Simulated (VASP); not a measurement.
# In2Au (Fm-3m) in VASP: notebook

In2Au is run at these levels: r2SCAN; tasks: single point.

Program: VASP 6.6.1. These are calculated values, not measurements. Logs are shortened: lines on timing, memory, paths and dates and some standing lists are left out, and cuts for length are marked.

## (1) The cell of the first run

The structure is cubic, space group Fm-3m (No. 225). Conventional cell: a = 6.484 Å, b = 6.484 Å, c = 6.484 Å, α = 90.00°, β = 90.00°, γ = 90.00°. In (site symmetry -43m) has 4 Au at 2.81 Å and 6 In at 3.24 Å within 3.7 Å. Within 3.7 Å of Au (site symmetry m-3m) lie 8 In at 2.81 Å.

## (2) Single point, r2SCAN

Contents of POSCAR:

```
In2Au
1.0
    0.0000000000      3.2418851400      3.2418851400
    3.2418851400      0.0000000000      3.2418851400
    3.2418851400      3.2418851400      0.0000000000
In Au
2 1
Direct
    0.2500000000      0.2500000000      0.2500000000
    0.7500000000      0.7500000000      0.7500000000
    0.0000000000      0.0000000000      0.0000000000
```

Contents of INCAR.step1:

```
SYSTEM = In2Au
PREC = Accurate
ENCUT = 520
ISMEAR = -1
SIGMA = 0.1
LREAL = .False.
LASPH = .True.
NELM = 60
NBANDS = 26
GGA = PE
ALGO = Normal
EDIFF = 1E-4
LWAVE = .True.
LCHARG = .False.
```

Contents of INCAR.step2:

```
SYSTEM = In2Au
PREC = Accurate
ENCUT = 520
EDIFF = 1E-7
ISMEAR = -1
SIGMA = 0.1
LREAL = .False.
LASPH = .True.
NELM = 60
ALGO = Normal
ISIF = 2
LWAVE = .False.
LCHARG = .True.
METAGGA = R2SCAN
LMIXTAU = .True.
LELF = .True.
LVHAR = .True.
NBANDS = 26
ISTART = 1
```

Contents of KPOINTS:

```
regular mesh
0
Gamma
  9 9 9
  0 0 0
```

Potentials or basis: VASP PAW PBE potentials, release 64 (In_d, Au).

Run with:

```sh
> cat potpaw_PBE.64/In_d/POTCAR potpaw_PBE.64/Au/POTCAR > POTCAR
> cp INCAR.step1 INCAR
> mpirun -np 1 vasp_std > vasp.out
> cp INCAR.step2 INCAR
> mpirun -np 1 vasp_std > vasp.out
```

OUTCAR:

```text
SYSTEM = In2Au
   PREC = Accurate
   ENCUT = 520
   EDIFF = 1E-7
   ISMEAR = -1
   LREAL = .False.
   LASPH = .True.
   NELM = 60
   ISIF = 2
   METAGGA = R2SCAN
   ISTART = 1

 ion  position               nearest neighbor table
   1  0.250  0.250  0.250-   3 2.81   3 2.81   3 2.81   3 2.81   2 3.24   2 3.24   2 3.24   2 3.24
                             2 3.24   2 3.24
   2  0.750  0.750  0.750-   3 2.81   3 2.81   3 2.81   3 2.81   1 3.24   1 3.24   1 3.24   1 3.24
                             1 3.24   1 3.24
   3  0.000  0.000  0.000-   2 2.81   2 2.81   2 2.81   1 2.81   2 2.81   1 2.81   1 2.81   1 2.81

  LATTYP: Found a face centered cubic cell.
 ALAT       =     6.4837702800

  Lattice vectors:

 A1 = (   0.0000000000,   3.2418851400,   3.2418851400)
 A2 = (   3.2418851400,   0.0000000000,   3.2418851400)
 A3 = (   3.2418851400,   3.2418851400,   0.0000000000)

Analysis of symmetry for initial positions (statically):
=====================================================================
 Subroutine PRICEL returns:
 Original cell was already a primitive cell.

 Routine SETGRP: Setting up the symmetry group for a
 face centered cubic supercell.

 Subroutine GETGRP returns: Found 48 space group operations
 (whereof 48 operations were pure point group operations)
 out of a pool of 48 trial point group operations.

The static configuration has the point symmetry O_h .

Analysis of symmetry for dynamics (positions and initial velocities):
=====================================================================
 Subroutine PRICEL returns:
 Original cell was already a primitive cell.

 Routine SETGRP: Setting up the symmetry group for a
 face centered cubic supercell.

 Subroutine GETGRP returns: Found 48 space group operations
 (whereof 48 operations were pure point group operations)
 out of a pool of 48 trial point group operations.

The dynamic configuration has the point symmetry O_h .

 Subroutine INISYM returns: Found 48 space group operations
 (whereof 48 operations are pure point group operations),
 and found     1 'primitive' translations

----------------------------------------------------------------------------------------

                                     Primitive cell

  volume of cell :      68.1433

  direct lattice vectors                    reciprocal lattice vectors
     0.000000000  3.241885140  3.241885140    -0.154231251  0.154231251  0.154231251
     3.241885140  0.000000000  3.241885140     0.154231251 -0.154231251  0.154231251
     3.241885140  3.241885140  0.000000000     0.154231251  0.154231251 -0.154231251

  length of vectors
     4.584717933  4.584717933  4.584717933     0.267136362  0.267136362  0.267136362

  position of ions in fractional coordinates (direct lattice)
     0.250000000  0.250000000  0.250000000
     0.750000000  0.750000000  0.750000000
     0.000000000  0.000000000  0.000000000

  ion indices of the primitive-cell ions
   primitive index   ion index
                 1           1
                 2           2
                 3           3

----------------------------------------------------------------------------------------

 KPOINTS: regular mesh

Automatic generation of k-mesh.
 Grid dimensions read from file:
 generate k-points for:    9    9    9

 Generating k-lattice:

  Cartesian coordinates                     Fractional coordinates (reciprocal lattice)
    -0.017136806  0.017136806  0.017136806     0.111111111  0.000000000  0.000000000
     0.017136806 -0.017136806  0.017136806     0.000000000  0.111111111  0.000000000
     0.017136806  0.017136806 -0.017136806     0.000000000  0.000000000  0.111111111

  Length of vectors
     0.029681818  0.029681818  0.029681818

  Shift w.r.t. Gamma in fractional coordinates (k-lattice)
     0.000000000  0.000000000  0.000000000

 Subroutine IBZKPT returns following result:
 ===========================================

 Found     35 irreducible k-points:

 Following reciprocal coordinates:
            Coordinates               Weight
  0.000000  0.000000  0.000000      1.000000
  0.111111  0.000000  0.000000      8.000000
  0.222222  0.000000  0.000000      8.000000
  0.333333  0.000000  0.000000      8.000000
  0.444444  0.000000  0.000000      8.000000
  0.111111  0.111111  0.000000      6.000000
[... 16 lines left out ...]
 -0.333333  0.333333  0.000000     12.000000
  0.444444  0.444444  0.000000      6.000000
 [... further k-points ...]
   k-points           NKPTS =     35   k-points in BZ     NKDIM =     35   number of bands    NBANDS=     26
   number of dos      NEDOS =    301   number of ions     NIONS =      3
   total plane-waves  NPLWV =  46656
   dimension x,y,z NGX =    36 NGY =   36 NGZ =   36
   dimension x,y,z NGXF=    72 NGYF=   72 NGZF=   72
   ions per type =               2   1
   NGX,Y,Z   is equivalent  to a cutoff of  13.05, 13.05, 13.05 a.u.
   NGXF,Y,Z  is equivalent  to a cutoff of  26.11, 26.11, 26.11 a.u.
 SYSTEM =  In2Au
   PREC   = accura    normal or accurate (medium, high low for compatibility)
   ISTART =      1    job   : 0-new  1-cont  2-samecut
   ICHARG =      0    charge: 1-file 2-atom 10-const
   ISPIN  =      1    spin polarized calculation?
   LNONCOLLINEAR =      F non collinear calculations
   LSORBIT =      F    spin-orbit coupling
   LASPH  =      T    aspherical Exc in radial PAW
   ENCUT  =  520.0 eV  38.22 Ry    6.18 a.u.   8.52  8.52  8.52*2*pi/ulx,y,z
   NELM   =     60;   NELMIN=  2; NELMDL=  0     # of ELM steps
   EDIFF  = 0.1E-06   stopping-criterion for ELM
   LREAL  =      F    real-space projection
   EDIFFG = 0.1E-05   stopping-criterion for IOM
   NSW    =      0    number of steps for IOM
   IBRION =     -1    ionic relax: 0-MD 1-quasi-New 2-CG
   NFREE  =      0    steps in history (QN), initial steepest desc. (CG)
   ISIF   =      2    stress and relaxation
   ISYM   =      2    0-nonsym 1-usesym 2-fastsym
   POTIM  = 0.5000    time-step for ionic-motion
   TEBEG  =    0.0;   TEEND  =   0.0 temperature during run
   PSTRESS=    0.0 pullay stress
   NELECT =      37.0000    total number of electrons
   NUPDOWN=      -1.0000    fix difference up-down
   EMIN   =  10.00;   EMAX   =-10.00  energy-range for DOS
   EFERMI =   0.00;   METHOD = LEGACY
   ISMEAR =    -1;   SIGMA  =   0.10  broadening in eV -4-tet -1-fermi 0-gaus
   EFERMI_NEDOS =   21; number of points for ismear=-14 and -15
   IALGO  =     38    algorithm
   IMIX   =      4    mixing-type and parameters
     AMIX     =   0.40;   BMIX     =  1.00
     AMIX_MAG =   1.60;   BMIX_MAG =  1.00
  volume/ion in A,a.u.               =      22.71       153.28
  Fermi-wavevector in a.u.,A,eV,Ry     =   1.335573  2.523868 24.269480  1.783756
  Thomas-Fermi vector in A             =   2.464267
   LORBIT       =      0    0 simple, 1 ext, 2 COOP (PROOUT), +10 PAW based schemes
   METAGGA = R2SCAN    functional components
   LHFCALC =     F    Hartree Fock is set to
   AEXX    =    0.0000 exact exchange contribution
   IVDW    =     0    specifies the selected vdW correction
   LEPSILON=     F    determine dielectric tensor
   LRPA    =     F    only Hartree local field effects (RPA)
 non-spin polarized calculation
  energy-cutoff  :      520.00
  volume of cell :       68.14
 maximum number of plane-waves:      1854
 NGX is ok and might be reduce to    36
   NGX = 17   NGY = 17   NGZ = 17

 number of electron      36.9999986 magnetization

 Free energy of the ion-electron system (eV)
  ---------------------------------------------------
  ext. energy  EPLUGINS =         0.00000000
  ---------------------------------------------------
  free energy    TOTEN  =       -96.66502273 eV

  energy without entropy =      -96.63212522  energy(sigma->0) =      -96.64857397

 E-fermi :   8.2990     XC(G=0): -11.6649

 val. band max:        8.2829277929   @ k =   0.2222   0.2222   0.0000
 cond. band min:       8.3131701232   @ k =   0.4444   0.2222   0.1111
 fundamental gap:      0.0302423303
 Fermi energy:         8.2990003848

 k-point     1 :       0.0000    0.0000    0.0000
  band No.  band energies     occupation
      1      -7.3708      2.00000
      2      -7.3708      2.00000
      3      -7.2051      2.00000
      4      -7.2051      2.00000
      5      -7.2051      2.00000
      6      -6.9064      2.00000
[... 18 lines left out ...]
     25      14.1474      0.00000
     26      14.1474      0.00000

 k-point     2 :       0.1111    0.0000    0.0000
  band No.  band energies     occupation
      1      -7.3508      2.00000
      2      -7.3508      2.00000
      3      -7.2056      2.00000
      4      -7.1957      2.00000
      5      -7.1957      2.00000
      6      -6.9146      2.00000
[... 18 lines left out ...]
     25      14.2017      0.00000
     26      14.2017      0.00000

 k-point     3 :       0.2222    0.0000    0.0000
  band No.  band energies     occupation
      1      -7.2936      2.00000
      2      -7.2936      2.00000
      3      -7.1990      2.00000
      4      -7.1686      2.00000
      5      -7.1686      2.00000
      6      -6.9385      2.00000
[... 18 lines left out ...]
     25      14.9292      0.00000
     26      14.9292      0.00000

 k-point     4 :       0.3333    0.0000    0.0000
  band No.  band energies     occupation
      1      -7.2063      2.00000
      2      -7.2063      2.00000
      3      -7.1735      2.00000
      4      -7.1272      2.00000
      5      -7.1272      2.00000
      6      -6.9766      2.00000
[... 18 lines left out ...]
     25      16.1846      0.00000
     26      16.1846      0.00000

 k-point     5 :       0.4444    0.0000    0.0000
  band No.  band energies     occupation
      1      -7.1340      2.00000
      2      -7.1017      2.00000
      3      -7.1017      2.00000
      4      -7.0768      2.00000
      5      -7.0768      2.00000
      6      -7.0249      2.00000
[... 18 lines left out ...]
     25      17.4109      0.00000
     26      17.4109      0.00000

 k-point     6 :       0.1111    0.1111    0.0000
  band No.  band energies     occupation
      1      -7.3639      2.00000
      2      -7.3261      2.00000
      3      -7.2171      2.00000
      4      -7.1877      2.00000
      5      -7.1877      2.00000
      6      -6.9201      2.00000
[... 427 lines left out ...]
 k-point    21 :       0.4444    0.3333    0.0000
  band No.  band energies     occupation
      1      -7.3029      2.00000
      2      -7.2785      2.00000
      3      -7.1165      2.00000
      4      -7.0674      2.00000
      5      -7.0654      2.00000
      6      -7.0253      2.00000
[... 18 lines left out ...]
     25      19.0922      0.00000
     26      19.2421      0.00000

 k-point    22 :      -0.4444    0.3333    0.0000
  band No.  band energies     occupation
      1      -7.2515      2.00000
      2      -7.2459      2.00000
      3      -7.1692      2.00000
      4      -7.0625      2.00000
      5      -7.0450      2.00000
      6      -7.0375      2.00000
[... 18 lines left out ...]
     25      18.0608      0.00000
     26      18.2914      0.00000

 k-point    23 :      -0.3333    0.3333    0.0000
  band No.  band energies     occupation
      1      -7.2096      2.00000
      2      -7.1860      2.00000
      3      -7.1770      2.00000
      4      -7.1044      2.00000
      5      -7.0722      2.00000
      6      -7.0140      2.00000
[... 18 lines left out ...]
     25      17.0061      0.00000
     26      17.7213      0.00000

 k-point    24 :       0.4444    0.4444    0.0000
  band No.  band energies     occupation
      1      -7.3139      2.00000
      2      -7.3005      2.00000
      3      -7.1515      2.00000
      4      -7.0584      2.00000
      5      -7.0584      2.00000
      6      -7.0195      2.00000
[... 18 lines left out ...]
     25      19.1880      0.00000
     26      19.2737      0.00000

 [... further k-points ...]

------------------------ aborting loop because EDIFF is reached ----------------------------------------

  FORCE on cell =-STRESS in cart. coord.  units (eV):
  Direction    XX          YY          ZZ          XY          YZ          ZX
  --------------------------------------------------------------------------------------
  -------------------------------------------------------------------------------------
  Total        1.4325468      1.4325468      1.4325468      0.0000000      0.0000000      0.0000000
  in kB       33.6818964     33.6818964     33.6818964      0.0000000      0.0000000      0.0000000
  external PRESSURE =      33.6818964 kB  Pullay stress =       0.0000000 kB

 VOLUME and BASIS-vectors are now :
 -----------------------------------------------------------------------------
  energy-cutoff  :      520.00
  volume of cell :       68.14
      direct lattice vectors                 reciprocal lattice vectors
     0.000000000  3.241885140  3.241885140    -0.154231251  0.154231251  0.154231251
     3.241885140  0.000000000  3.241885140     0.154231251 -0.154231251  0.154231251
     3.241885140  3.241885140  0.000000000     0.154231251  0.154231251 -0.154231251

 POSITION                                       TOTAL-FORCE (eV/Angst)
 -----------------------------------------------------------------------------------
      1.62094      1.62094      1.62094        -0.000000     -0.000000     -0.000000
      4.86283      4.86283      4.86283         0.000000      0.000000      0.000000
      0.00000      0.00000      0.00000        -0.000000      0.000000     -0.000000
 -----------------------------------------------------------------------------------
    total drift:                                0.000000      0.000000      0.000000

  FREE ENERGIE OF THE ION-ELECTRON SYSTEM (eV)
  ---------------------------------------------------
  free  energy   TOTEN  =       -96.6650227304 eV

  energy  without entropy=      -96.6321252179  energy(sigma->0) =      -96.64857397
```

Wall time 3.4 min (1 thread of Intel Xeon 6975P-C, shared host); peak memory 0.25 GiB.

What came out:

```yaml
Free_energy: -96.6650 eV
Pressure: 3.4 GPa
```

Caveat: the PAW data sets were made with another functional, which shifts forces and pressure a little; spin-orbit coupling is left out, which moves the levels of the heavy elements.

(Part 1 of 2 ends here.)
